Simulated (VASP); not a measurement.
# Y2Ti2S2O5: the band gap up a ladder of functionals

Wanted: bands and gap of Y2Ti2S2O5 from one functional after another. The levels: LDA, r2SCAN, TB-mBJ, SCAN, HSE06 and LDA + SOC. The start is a computed cell from the Materials Project.

Method: LDA; plane waves and PAW (Y_sv, Ti_sv, S, O), in the first sound run; inputs show where later runs differ, in VASP 6.6.1.

Report form: the programs' logs are mostly left out.

**1. The structure**

The structure is tetragonal, space group I4/mmm (No. 139). The conventional cell has a = 3.796 Å, b = 3.796 Å, c = 23.091 Å, α = 90.00°, β = 90.00°, γ = 90.00°. Y has 4 O at 2.46 Å and 5 S at 2.83 to 2.96 Å nearest. Nearest to Ti lie 5 O at 1.81 to 1.96 Å and 1 S at 2.93 Å. Nearest to S lie 5 Y at 2.83 to 2.96 Å and 1 Ti at 2.93 Å. Nearest to O lie 2 Ti at 1.81 Å. O has 2 Ti at 1.96 Å and 2 Y at 2.46 Å nearest. Farther neighbours and most contacts between anions are not listed.

Coordinates:

```
Y Ti S O
1.0
     0.00000   -3.79600    0.00000
    -3.79600    0.00000    0.00000
     1.89800   -1.89800  -11.54533
Y Ti S O
2 2 2 5
Direct
  0.66670 0.33330 0.66660
  0.33330 0.66670 0.33340
  0.92149 0.07851 0.15701
  0.07851 0.92149 0.84299
  0.79475 0.20525 0.41050
  0.20525 0.79475 0.58950
  0.00000 0.00000 0.00000
  0.90080 0.59919 0.19839
  0.59919 0.90080 0.80161
  0.40081 0.09920 0.19839
  0.09920 0.40080 0.80161
```

**2. Bands with LDA, k 4×4×4**

Levels along the symmetry lines show where the bands peak and cross; KPOINTS_OPT computes them in the converged potential. LDA, the lowest rung, knows the local density alone.

INCAR

```
SYSTEM = Y2Ti2S2O5
PREC = Accurate
ENCUT = 520
EDIFF = 1E-06
NELM = 100
ISMEAR = 0
SIGMA = 0.02
LREAL = .FALSE.
ALGO = Normal
GGA = CA
NBANDS = 70
LASPH = .TRUE.
LORBIT = 11
LWAVE = .FALSE.
LCHARG = .FALSE.
KPAR = 8
```

POSCAR

```
Y2Ti2S2O5
1.0
    0.0000000000     -3.7960040000      0.0000000000
   -3.7960040000      0.0000000000      0.0000000000
    1.8980020000     -1.8980020000    -11.5453300000
Y Ti S O
2 2 2 5
Direct
    0.6666980000      0.3333020000      0.6666040000
    0.3333020000      0.6666980000      0.3333960000
    0.9214930000      0.0785070000      0.1570140000
    0.0785070000      0.9214930000      0.8429860000
    0.7947520000      0.2052480000      0.4104960000
    0.2052480000      0.7947520000      0.5895040000
    0.0000000000      0.0000000000      0.0000000000
    0.9008050000      0.5991950000      0.1983900000
    0.5991950000      0.9008050000      0.8016100000
    0.4008050000      0.0991950000      0.1983900000
    0.0991950000      0.4008050000      0.8016100000
```

KPOINTS

```
Automatic mesh
0
Gamma
4 4 4
0 0 0
```

KPOINTS_OPT

```
Line mode
12
Line-mode
Reciprocal
  0.00000000   0.00000000   0.00000000 GAMMA
 -0.50000000  -0.50000000   0.00000000 X

 -0.50000000  -0.50000000   0.00000000 X
 -0.48648704  -0.51351296   0.01351296 Y

 -0.48648704  -0.51351296   0.01351296 Y
  0.00000000  -0.51351296   0.25675648 S

  0.00000000  -0.51351296   0.25675648 S
  0.00000000   0.00000000   0.00000000 GAMMA

  0.00000000   0.00000000   0.00000000 GAMMA
  0.00000000   0.00000000  -0.50000000 Z

  0.00000000   0.00000000  -0.50000000 Z
  0.00000000  -0.48648704  -0.25675648 S1

  0.00000000  -0.48648704  -0.25675648 S1
  0.00000000  -0.50000000   0.00000000 N

  0.00000000  -0.50000000   0.00000000 N
 -0.50000000  -0.50000000  -0.25000000 P

 -0.50000000  -0.50000000  -0.25000000 P
 -0.48648704  -0.48648704  -0.50000000 Y1

 -0.48648704  -0.48648704  -0.50000000 Y1
  0.00000000   0.00000000  -0.50000000 Z

 -0.50000000  -0.50000000   0.00000000 X
 -0.50000000  -0.50000000  -0.25000000 P
```

The projector-augmented-wave data sets are Y_sv, Ti_sv, S and O (PBE family, release 64).

Run with:

```bash
mpirun -np 8 vasp_std
```

It took 2 min on 8 MPI ranks of Intel Xeon 6975P-C (Granite Rapids), shared host; peak memory 3.6 GiB.

The cell is typed on its shortest vectors, so the axes of tensors and the coordinates of k-points follow the printed cell and not the standard setting. The PAW data sets were made with PBE, though LDA sets exist; this is a small mismatch. At this level the cell is under a tension of 8.8 GPa, so at these settings it is away from equilibrium.

Numbers from this step:

```yaml
electronic_steps: 17
electrons: 88
bands: 70
irreducible_k_points: 13
symmetry_operations: 16
free_energy_toten: -102.2799 eV
fermi_energy: 4.008 eV
pressure: -8.777 GPa
metallic: no
least_gap_on_mesh_and_path: 0.6594 eV
least_direct_gap_on_mesh_and_path: 0.6594 eV
valence_top_at_k: 0, 0, 0
conduction_bottom_at_k: 0, 0, 0
least_direct_gap_at_k: 0, 0, 0
```

Electronic bands along the path, in eV, zero at the valence-band top; v1 is the highest filled band, c1 the lowest empty one:

| point | v4 | v3 | v2 | v1 | c1 | c2 | c3 | c4 |
| --- | --- | --- | --- | --- | --- | --- | --- | --- |
| Γ | -1.29 | -0.33 | 0.00 | 0.00 | 0.66 | 0.68 | 1.92 | 1.92 |
| 0.45 of the way | -1.80 | -1.12 | -0.68 | -0.58 | 1.25 | 1.46 | 1.74 | 1.83 |
| X | -1.49 | -1.49 | -1.24 | -1.22 | 1.60 | 1.60 | 2.33 | 2.63 |
| 0.45 of the way | -1.49 | -1.49 | -1.24 | -1.22 | 1.60 | 1.60 | 2.33 | 2.63 |
| Y | -1.49 | -1.49 | -1.24 | -1.22 | 1.60 | 1.60 | 2.33 | 2.63 |
| 0.45 of the way | -1.39 | -1.37 | -1.25 | -1.19 | 1.39 | 1.56 | 2.22 | 2.35 |
| S | -1.40 | -1.36 | -0.92 | -0.87 | 1.57 | 1.97 | 2.07 | 2.11 |
| 0.55 of the way | -1.43 | -0.83 | -0.63 | -0.26 | 1.33 | 1.39 | 1.41 | 1.94 |
| Γ | -1.29 | -0.33 | 0.00 | 0.00 | 0.66 | 0.68 | 1.92 | 1.92 |
| 0.45 of the way | -1.28 | -0.37 | 0.00 | 0.00 | 0.66 | 0.68 | 1.92 | 1.92 |
| Z | -1.27 | -0.42 | 0.00 | 0.00 | 0.66 | 0.68 | 1.92 | 1.92 |
| 0.45 of the way | -1.41 | -0.81 | -0.58 | -0.32 | 1.32 | 1.33 | 1.36 | 1.94 |
| S1 | -1.40 | -1.36 | -0.92 | -0.87 | 1.57 | 1.97 | 2.07 | 2.11 |
| 0.55 of the way | -1.39 | -1.37 | -0.95 | -0.83 | 1.57 | 1.97 | 2.08 | 2.11 |
| N | -1.38 | -1.38 | -0.97 | -0.81 | 1.56 | 1.97 | 2.08 | 2.11 |
| 0.45 of the way | -1.41 | -1.37 | -1.18 | -1.06 | 1.42 | 1.55 | 2.27 | 2.27 |
| P | -1.49 | -1.49 | -1.23 | -1.23 | 1.60 | 1.60 | 2.34 | 2.57 |
| 0.45 of the way | -1.49 | -1.49 | -1.24 | -1.22 | 1.60 | 1.60 | 2.34 | 2.59 |
| Y1 | -1.49 | -1.49 | -1.24 | -1.22 | 1.60 | 1.60 | 2.33 | 2.63 |
| 0.45 of the way | -1.73 | -1.15 | -0.91 | -0.79 | 1.27 | 1.42 | 1.89 | 2.02 |
| Z | -1.27 | -0.42 | 0.00 | 0.00 | 0.66 | 0.68 | 1.92 | 1.92 |
| jump to X | -1.49 | -1.49 | -1.24 | -1.22 | 1.60 | 1.60 | 2.33 | 2.63 |
| 0.45 of the way | -1.49 | -1.49 | -1.24 | -1.22 | 1.60 | 1.60 | 2.33 | 2.60 |
| P | -1.49 | -1.49 | -1.23 | -1.23 | 1.60 | 1.60 | 2.34 | 2.57 |

Of the projections kept (Y, Ti, S, O), the largest for each band there; the rest of the weight can lie on other orbitals:

| point | v4 | v3 | v2 | v1 | c1 | c2 | c3 | c4 |
| --- | --- | --- | --- | --- | --- | --- | --- | --- |
| Γ | S 0.62 | S 0.69 | S 0.78 | S 0.78 | Ti 0.97 | Ti 0.97 | Ti 0.87 | Ti 0.87 |
| X | O 0.93 | O 0.93 | S 0.64 | S 0.62 | Ti 0.88 | Ti 0.88 | Ti 0.81 | Ti 0.83 |
| Y | O 0.92 | O 0.93 | S 0.63 | S 0.62 | Ti 0.88 | Ti 0.88 | Ti 0.81 | Ti 0.83 |
| S | S 0.63 | S 0.63 | S 0.60 | S 0.57 | Ti 0.84 | Ti 0.87 | Ti 0.82 | Ti 0.82 |
| Γ | S 0.62 | S 0.69 | S 0.78 | S 0.78 | Ti 0.97 | Ti 0.97 | Ti 0.87 | Ti 0.87 |
| Z | S 0.59 | S 0.69 | S 0.78 | S 0.78 | Ti 0.97 | Ti 0.97 | Ti 0.87 | Ti 0.87 |

Force by atom:

| atom | x (eV/Å) | y (eV/Å) | z (eV/Å) | size |
| --- | --- | --- | --- | --- |
| Y1 | 0.000 | 0.000 | -0.420 | 0.420 |
| Y2 | 0.000 | 0.000 | 0.420 | 0.420 |
| Ti3 | 0.000 | 0.000 | -0.016 | 0.016 |
| Ti4 | 0.000 | 0.000 | 0.016 | 0.016 |
| S5 | 0.000 | 0.000 | 0.119 | 0.119 |
| S6 | 0.000 | 0.000 | -0.119 | 0.119 |
| O7 | 0.000 | 0.000 | 0.000 | 0.000 |
| O8 | 0.000 | 0.000 | -0.164 | 0.164 |
| O9 | 0.000 | 0.000 | 0.164 | 0.164 |
| O10 | 0.000 | 0.000 | -0.164 | 0.164 |
| O11 | 0.000 | 0.000 | 0.164 | 0.164 |

The gap is 0.66 eV, direct at Γ.

**3. Bands with r2SCAN, k 4×4×4**

This step: r2SCAN; plane waves and PAW (Y_sv, Ti_sv, S, O) (VASP 6.6.1).

r2SCAN adds the kinetic-energy density, costs more than a GGA and is run with LASPH.

INCAR, as its differences from that of step 2:

```diff
@@ -9,5 +9,5 @@
 ALGO = Normal
-GGA = CA
+METAGGA = R2SCAN
+LASPH = .TRUE.
 NBANDS = 70
-LASPH = .TRUE.
 LORBIT = 11
```

POSCAR is that of step 2.

KPOINTS is that of step 2.

KPOINTS_OPT is that of step 2.

Run with:

```bash
mpirun -np 8 vasp_std
```

It took 5.4 min on 8 MPI ranks; peak memory 3.9 GiB; 34 min of CPU time.

The PAW data sets were made with PBE, which is usual practice but a small mismatch for other functionals. At this level the cell is under a tension of 2.7 GPa, so at these settings it is away from equilibrium.

Numbers from this step:

```
free energy (TOTEN)               : -147.6692 eV
Fermi energy                      : 4.056 eV
pressure                          : -2.720 GPa
least gap on mesh and path        : 1.193 eV
least direct gap on mesh and path : 1.194 eV
```

The electronic bands at the labelled points (eV, zero at the valence-band top; v1 is the highest filled band, c1 the lowest empty one):

| point | v4 | v3 | v2 | v1 | c1 | c2 | c3 | c4 |
| --- | --- | --- | --- | --- | --- | --- | --- | --- |
| Γ | -1.29 | -0.28 | 0.00 | 0.00 | 1.19 | 1.22 | 2.39 | 2.39 |
| 0.45 of the way | -1.78 | -1.08 | -0.66 | -0.54 | 1.69 | 1.92 | 2.22 | 2.31 |
| X | -1.49 | -1.49 | -1.23 | -1.20 | 2.03 | 2.03 | 2.75 | 3.12 |
| 0.45 of the way | -1.49 | -1.49 | -1.23 | -1.20 | 2.03 | 2.03 | 2.75 | 3.12 |
| Y | -1.49 | -1.49 | -1.22 | -1.21 | 2.03 | 2.03 | 2.74 | 3.12 |
| 0.45 of the way | -1.38 | -1.35 | -1.22 | -1.15 | 1.84 | 2.00 | 2.62 | 2.81 |
| S | -1.39 | -1.36 | -0.88 | -0.84 | 2.00 | 2.44 | 2.55 | 2.58 |
| 0.55 of the way | -1.43 | -0.80 | -0.61 | -0.23 | 1.78 | 1.88 | 1.90 | 2.41 |
| Γ | -1.29 | -0.28 | 0.00 | 0.00 | 1.19 | 1.22 | 2.39 | 2.39 |
| 0.45 of the way | -1.29 | -0.31 | 0.00 | 0.00 | 1.19 | 1.22 | 2.39 | 2.39 |
| Z | -1.28 | -0.36 | 0.00 | 0.00 | 1.19 | 1.22 | 2.40 | 2.40 |
| 0.45 of the way | -1.41 | -0.78 | -0.57 | -0.29 | 1.77 | 1.82 | 1.86 | 2.42 |
| S1 | -1.39 | -1.36 | -0.88 | -0.84 | 2.00 | 2.44 | 2.55 | 2.58 |
| 0.55 of the way | -1.38 | -1.37 | -0.91 | -0.80 | 2.00 | 2.44 | 2.56 | 2.59 |
| N | -1.38 | -1.37 | -0.92 | -0.78 | 2.00 | 2.44 | 2.56 | 2.59 |
| 0.45 of the way | -1.40 | -1.36 | -1.14 | -1.04 | 1.86 | 1.99 | 2.67 | 2.75 |
| P | -1.49 | -1.49 | -1.21 | -1.21 | 2.03 | 2.03 | 2.75 | 3.07 |
| 0.45 of the way | -1.49 | -1.49 | -1.22 | -1.21 | 2.03 | 2.03 | 2.75 | 3.09 |
| Y1 | -1.49 | -1.49 | -1.22 | -1.21 | 2.03 | 2.03 | 2.74 | 3.12 |
| 0.45 of the way | -1.71 | -1.12 | -0.87 | -0.78 | 1.70 | 1.88 | 2.37 | 2.51 |
| Z | -1.28 | -0.36 | 0.00 | 0.00 | 1.19 | 1.22 | 2.40 | 2.40 |
| jump to X | -1.49 | -1.49 | -1.23 | -1.20 | 2.03 | 2.03 | 2.75 | 3.12 |
| 0.45 of the way | -1.49 | -1.49 | -1.22 | -1.20 | 2.03 | 2.03 | 2.75 | 3.09 |
| P | -1.49 | -1.49 | -1.21 | -1.21 | 2.03 | 2.03 | 2.75 | 3.07 |

Of the projections kept (Y, Ti, S, O), the largest for each band there; the rest of the weight can lie on other orbitals:

| point | v4 | v3 | v2 | v1 | c1 | c2 | c3 | c4 |
| --- | --- | --- | --- | --- | --- | --- | --- | --- |
| Γ | S 0.63 | S 0.71 | S 0.78 | S 0.78 | Ti 0.98 | Ti 0.98 | Ti 0.88 | Ti 0.88 |
| X | O 0.94 | O 0.94 | S 0.66 | S 0.63 | Ti 0.89 | Ti 0.89 | Ti 0.83 | Ti 0.84 |
| Y | O 0.93 | O 0.94 | S 0.65 | S 0.63 | Ti 0.89 | Ti 0.89 | Ti 0.83 | Ti 0.84 |
| S | S 0.65 | S 0.65 | S 0.63 | S 0.60 | Ti 0.86 | Ti 0.88 | Ti 0.84 | Ti 0.84 |
| Γ | S 0.63 | S 0.71 | S 0.78 | S 0.78 | Ti 0.98 | Ti 0.98 | Ti 0.88 | Ti 0.88 |
| Z | S 0.61 | S 0.71 | S 0.79 | S 0.79 | Ti 0.98 | Ti 0.98 | Ti 0.88 | Ti 0.88 |

Force by atom:

| atom | x (eV/Å) | y (eV/Å) | z (eV/Å) | size |
| --- | --- | --- | --- | --- |
| Y1 | 0.000 | 0.000 | -0.186 | 0.186 |
| Y2 | 0.000 | 0.000 | 0.186 | 0.186 |
| Ti3 | 0.000 | 0.000 | 0.109 | 0.109 |
| Ti4 | 0.000 | 0.000 | -0.109 | 0.109 |
| S5 | 0.000 | 0.000 | 0.143 | 0.143 |
| S6 | 0.000 | 0.000 | -0.143 | 0.143 |
| O7 | 0.000 | 0.000 | 0.000 | 0.000 |
| O8 | 0.000 | 0.000 | -0.080 | 0.080 |
| O9 | 0.000 | 0.000 | 0.080 | 0.080 |
| O10 | 0.000 | 0.000 | -0.080 | 0.080 |
| O11 | 0.000 | 0.000 | 0.080 | 0.080 |

The gap is 1.19 eV, direct at Γ. Against LDA that is +0.53 eV; this run took 2.7 times the core time.

**4. Bands with TB-mBJ, k 4×4×4**

This step: TB-mBJ; plane waves and PAW (Y_sv, Ti_sv, S, O) (VASP 6.6.1).

TB-mBJ is a local potential fitted to gaps: it costs far less than a hybrid but gives no energy.

INCAR, as its differences from that of step 3:

```diff
@@ -4,3 +4,3 @@
 EDIFF = 1E-06
-NELM = 100
+NELM = 150
 ISMEAR = 0
@@ -9,3 +9,3 @@
 ALGO = Normal
-METAGGA = R2SCAN
+METAGGA = MBJ
 LASPH = .TRUE.
```

POSCAR is that of step 3.

KPOINTS is that of step 3.

KPOINTS_OPT is that of step 3.

Run with:

```bash
mpirun -np 8 vasp_std
```

Elapsed: 4.1 min, on 8 MPI ranks; peak memory 4 GiB.

This functional is a potential without an energy, so its energies, forces and stress mean nothing and are not read.

The electronic bands at the labelled points (eV, zero at the valence-band top; v1 is the highest filled band, c1 the lowest empty one):

| point | v4 | v3 | v2 | v1 | c1 | c2 | c3 | c4 |
| --- | --- | --- | --- | --- | --- | --- | --- | --- |
| Γ | -1.14 | -0.15 | 0.00 | 0.00 | 1.67 | 1.69 | 2.75 | 2.75 |
| 0.45 of the way | -1.56 | -0.93 | -0.55 | -0.42 | 1.98 | 2.26 | 2.55 | 2.67 |
| X | -1.44 | -1.44 | -1.03 | -1.02 | 2.30 | 2.30 | 2.90 | 3.28 |
| 0.45 of the way | -1.44 | -1.44 | -1.03 | -1.02 | 2.30 | 2.30 | 2.90 | 3.28 |
| Y | -1.44 | -1.44 | -1.03 | -1.02 | 2.29 | 2.30 | 2.90 | 3.28 |
| 0.45 of the way | -1.19 | -1.16 | -1.04 | -0.97 | 2.13 | 2.27 | 2.75 | 3.10 |
| S | -1.27 | -1.24 | -0.71 | -0.69 | 2.29 | 2.79 | 2.87 | 2.90 |
| 0.55 of the way | -1.28 | -0.66 | -0.56 | -0.13 | 2.08 | 2.26 | 2.27 | 2.77 |
| Γ | -1.14 | -0.15 | 0.00 | 0.00 | 1.67 | 1.69 | 2.75 | 2.75 |
| 0.45 of the way | -1.14 | -0.17 | 0.00 | 0.00 | 1.67 | 1.69 | 2.75 | 2.75 |
| Z | -1.14 | -0.19 | 0.00 | 0.00 | 1.67 | 1.68 | 2.76 | 2.76 |
| 0.45 of the way | -1.26 | -0.64 | -0.52 | -0.17 | 2.08 | 2.21 | 2.24 | 2.77 |
| S1 | -1.27 | -1.24 | -0.71 | -0.69 | 2.29 | 2.79 | 2.87 | 2.90 |
| 0.55 of the way | -1.26 | -1.25 | -0.73 | -0.66 | 2.29 | 2.79 | 2.88 | 2.90 |
| N | -1.26 | -1.25 | -0.74 | -0.65 | 2.29 | 2.79 | 2.88 | 2.90 |
| 0.45 of the way | -1.21 | -1.19 | -0.96 | -0.87 | 2.16 | 2.27 | 2.78 | 3.06 |
| P | -1.44 | -1.44 | -1.02 | -1.02 | 2.30 | 2.30 | 2.91 | 3.28 |
| 0.45 of the way | -1.44 | -1.44 | -1.03 | -1.02 | 2.30 | 2.30 | 2.90 | 3.28 |
| Y1 | -1.44 | -1.44 | -1.03 | -1.02 | 2.29 | 2.30 | 2.90 | 3.28 |
| 0.45 of the way | -1.50 | -0.96 | -0.71 | -0.65 | 1.99 | 2.21 | 2.66 | 2.85 |
| Z | -1.14 | -0.19 | 0.00 | 0.00 | 1.67 | 1.68 | 2.76 | 2.76 |
| jump to X | -1.44 | -1.44 | -1.03 | -1.02 | 2.30 | 2.30 | 2.90 | 3.28 |
| 0.45 of the way | -1.44 | -1.44 | -1.03 | -1.02 | 2.30 | 2.30 | 2.91 | 3.28 |
| P | -1.44 | -1.44 | -1.02 | -1.02 | 2.30 | 2.30 | 2.91 | 3.28 |

Of the projections kept (Y, Ti, S, O), the largest for each band there; the rest of the weight can lie on other orbitals:

| point | v4 | v3 | v2 | v1 | c1 | c2 | c3 | c4 |
| --- | --- | --- | --- | --- | --- | --- | --- | --- |
| Γ | S 0.69 | S 0.74 | S 0.81 | S 0.81 | Ti 0.98 | Ti 0.98 | Ti 0.89 | Ti 0.89 |
| X | O 0.94 | O 0.94 | S 0.71 | S 0.69 | Ti 0.91 | Ti 0.91 | Ti 0.84 | Ti 0.86 |
| Y | O 0.94 | O 0.94 | S 0.70 | S 0.69 | Ti 0.91 | Ti 0.91 | Ti 0.84 | Ti 0.86 |
| S | S 0.67 | S 0.68 | S 0.67 | S 0.65 | Ti 0.90 | Ti 0.89 | Ti 0.86 | Ti 0.86 |
| Γ | S 0.69 | S 0.74 | S 0.81 | S 0.81 | Ti 0.98 | Ti 0.98 | Ti 0.89 | Ti 0.89 |
| Z | S 0.67 | S 0.74 | S 0.81 | S 0.81 | Ti 0.98 | Ti 0.98 | Ti 0.89 | Ti 0.89 |

The gap is 1.67 eV, direct at Γ. Against LDA that is +1.01 eV; this run took 2.1 times the core time.

**5. Bands with SCAN, k 4×4×4**

This step: SCAN; plane waves and PAW (Y_sv, Ti_sv, S, O) (VASP 6.6.1).

SCAN adds the kinetic-energy density; it is numerically more delicate than r2SCAN.

INCAR, as its differences from that of step 4:

```diff
@@ -4,3 +4,3 @@
 EDIFF = 1E-06
-NELM = 150
+NELM = 100
 ISMEAR = 0
@@ -9,3 +9,3 @@
 ALGO = Normal
-METAGGA = MBJ
+METAGGA = SCAN
 LASPH = .TRUE.
```

POSCAR is that of step 4.

KPOINTS is that of step 4.

KPOINTS_OPT is that of step 4.

Run with:

```bash
mpirun -np 8 vasp_std
```

Run time: 6.1 min. Hardware: 8 MPI ranks; peak memory 4 GiB; 39 min of CPU time.

At this level the cell is under a tension of 3.4 GPa, so at these settings it is away from equilibrium.

Electronic bands along the path, in eV, zero at the valence-band top; v1 is the highest filled band, c1 the lowest empty one:

| point | v4 | v3 | v2 | v1 | c1 | c2 | c3 | c4 |
| --- | --- | --- | --- | --- | --- | --- | --- | --- |
| Γ | -1.29 | -0.28 | 0.00 | 0.00 | 1.20 | 1.22 | 2.40 | 2.40 |
| 0.45 of the way | -1.78 | -1.08 | -0.66 | -0.54 | 1.71 | 1.94 | 2.23 | 2.32 |
| X | -1.48 | -1.47 | -1.22 | -1.20 | 2.05 | 2.05 | 2.76 | 3.14 |
| 0.45 of the way | -1.48 | -1.48 | -1.22 | -1.20 | 2.05 | 2.05 | 2.76 | 3.14 |
| Y | -1.48 | -1.48 | -1.22 | -1.20 | 2.05 | 2.05 | 2.76 | 3.14 |
| 0.45 of the way | -1.37 | -1.35 | -1.21 | -1.15 | 1.85 | 2.01 | 2.64 | 2.83 |
| S | -1.39 | -1.35 | -0.87 | -0.83 | 2.02 | 2.46 | 2.57 | 2.60 |
| 0.55 of the way | -1.42 | -0.79 | -0.61 | -0.23 | 1.79 | 1.89 | 1.91 | 2.43 |
| Γ | -1.29 | -0.28 | 0.00 | 0.00 | 1.20 | 1.22 | 2.40 | 2.40 |
| 0.45 of the way | -1.28 | -0.32 | 0.00 | 0.00 | 1.20 | 1.22 | 2.40 | 2.41 |
| Z | -1.28 | -0.37 | 0.00 | 0.00 | 1.20 | 1.22 | 2.41 | 2.41 |
| 0.45 of the way | -1.41 | -0.77 | -0.57 | -0.29 | 1.79 | 1.83 | 1.86 | 2.43 |
| S1 | -1.39 | -1.35 | -0.87 | -0.83 | 2.02 | 2.46 | 2.57 | 2.60 |
| 0.55 of the way | -1.38 | -1.36 | -0.90 | -0.80 | 2.02 | 2.46 | 2.57 | 2.60 |
| N | -1.37 | -1.37 | -0.92 | -0.78 | 2.02 | 2.46 | 2.57 | 2.60 |
| 0.45 of the way | -1.39 | -1.36 | -1.14 | -1.03 | 1.88 | 2.01 | 2.69 | 2.76 |
| P | -1.48 | -1.47 | -1.21 | -1.21 | 2.05 | 2.05 | 2.77 | 3.08 |
| 0.45 of the way | -1.48 | -1.48 | -1.22 | -1.20 | 2.05 | 2.05 | 2.77 | 3.10 |
| Y1 | -1.48 | -1.48 | -1.22 | -1.20 | 2.05 | 2.05 | 2.76 | 3.14 |
| 0.45 of the way | -1.70 | -1.12 | -0.87 | -0.78 | 1.72 | 1.89 | 2.38 | 2.52 |
| Z | -1.28 | -0.37 | 0.00 | 0.00 | 1.20 | 1.22 | 2.41 | 2.41 |
| jump to X | -1.48 | -1.47 | -1.22 | -1.20 | 2.05 | 2.05 | 2.76 | 3.14 |
| 0.45 of the way | -1.48 | -1.47 | -1.22 | -1.20 | 2.05 | 2.05 | 2.77 | 3.10 |
| P | -1.48 | -1.47 | -1.21 | -1.21 | 2.05 | 2.05 | 2.77 | 3.08 |

Of the projections kept (Y, Ti, S, O), the largest for each band there; the rest of the weight can lie on other orbitals:

| point | v4 | v3 | v2 | v1 | c1 | c2 | c3 | c4 |
| --- | --- | --- | --- | --- | --- | --- | --- | --- |
| Γ | S 0.63 | S 0.71 | S 0.78 | S 0.78 | Ti 0.98 | Ti 0.98 | Ti 0.88 | Ti 0.88 |
| X | O 0.94 | O 0.94 | S 0.66 | S 0.63 | Ti 0.89 | Ti 0.89 | Ti 0.83 | Ti 0.85 |
| Y | O 0.93 | O 0.94 | S 0.64 | S 0.63 | Ti 0.89 | Ti 0.89 | Ti 0.83 | Ti 0.85 |
| S | S 0.65 | S 0.65 | S 0.63 | S 0.59 | Ti 0.86 | Ti 0.88 | Ti 0.84 | Ti 0.84 |
| Γ | S 0.63 | S 0.71 | S 0.78 | S 0.78 | Ti 0.98 | Ti 0.98 | Ti 0.88 | Ti 0.88 |
| Z | S 0.61 | S 0.71 | S 0.78 | S 0.78 | Ti 0.98 | Ti 0.98 | Ti 0.88 | Ti 0.88 |

The gap is 1.20 eV, direct at Γ. Against LDA that is +0.54 eV; this run took 3.1 times the core time.

**6. Starting orbitals for the hybrid**

This step: LDA; plane waves and PAW (Y_sv, Ti_sv, S, O) (VASP 6.6.1).

A hybrid converges badly from random orbitals, so a cheap semilocal run writes a WAVECAR on the same mesh first.

INCAR

```
SYSTEM = Y2Ti2S2O5
PREC = Accurate
ENCUT = 520
EDIFF = 1E-05
NELM = 100
ISMEAR = 0
SIGMA = 0.02
LREAL = .FALSE.
ALGO = Normal
GGA = CA
NBANDS = 55
LASPH = .TRUE.
LORBIT = 11
LWAVE = .TRUE.
LCHARG = .FALSE.
KPAR = 8
```

POSCAR is that of step 5.

KPOINTS is that of step 5.

Run with:

```bash
mpirun -np 8 vasp_std
```

The job ended after 21 s (8 MPI ranks; peak memory 2.5 GiB).

The gap is read on the k-mesh alone, so it is an upper bound where the band edges lie off the mesh.

A gap read on the k-mesh alone can miss the band edges.

Numbers from this step:

- electronic steps: 16
- bands: 55
- free energy (TOTEN): -102.2799 eV
- Fermi energy: 4.009 eV
- pressure: -8.783 GPa
- gap on the k-mesh: 0.6591 eV
- least direct gap on the k-mesh: 0.6591 eV

Force by atom:

| atom | x (eV/Å) | y (eV/Å) | z (eV/Å) | size |
| --- | --- | --- | --- | --- |
| Y1 | 0.000 | 0.000 | -0.417 | 0.417 |
| Y2 | 0.000 | 0.000 | 0.417 | 0.417 |
| Ti3 | 0.000 | 0.000 | -0.018 | 0.018 |
| Ti4 | 0.000 | 0.000 | 0.018 | 0.018 |
| S5 | 0.000 | 0.000 | 0.119 | 0.119 |
| S6 | 0.000 | 0.000 | -0.119 | 0.119 |
| O7 | 0.000 | 0.000 | 0.000 | 0.000 |
| O8 | 0.000 | 0.000 | -0.164 | 0.164 |
| O9 | 0.000 | 0.000 | 0.164 | 0.164 |
| O10 | 0.000 | 0.000 | -0.164 | 0.164 |
| O11 | 0.000 | 0.000 | 0.164 | 0.164 |

(Part 1 of 2 ends here.)

[Lines on the potential files, build, host, timing and source positions are cut from VASP's logs without a mark.]

[Logs are printed without paths, hosts, clocks, repeated set-up lines and the standing remarks that a program may print on its own settings, such as how far it seeks lower states.]

[Hosts, paths, dates, database ids (printed as entryN), source tags and the programs' standing remarks are cut or masked in the printed files.]

[A measured line is paired with the nearest computed mode of its activity, which favours agreement.]

[In band tables of VASP the shares of atoms and orbitals are scaled to a sum of 1 inside the atoms' spheres.]
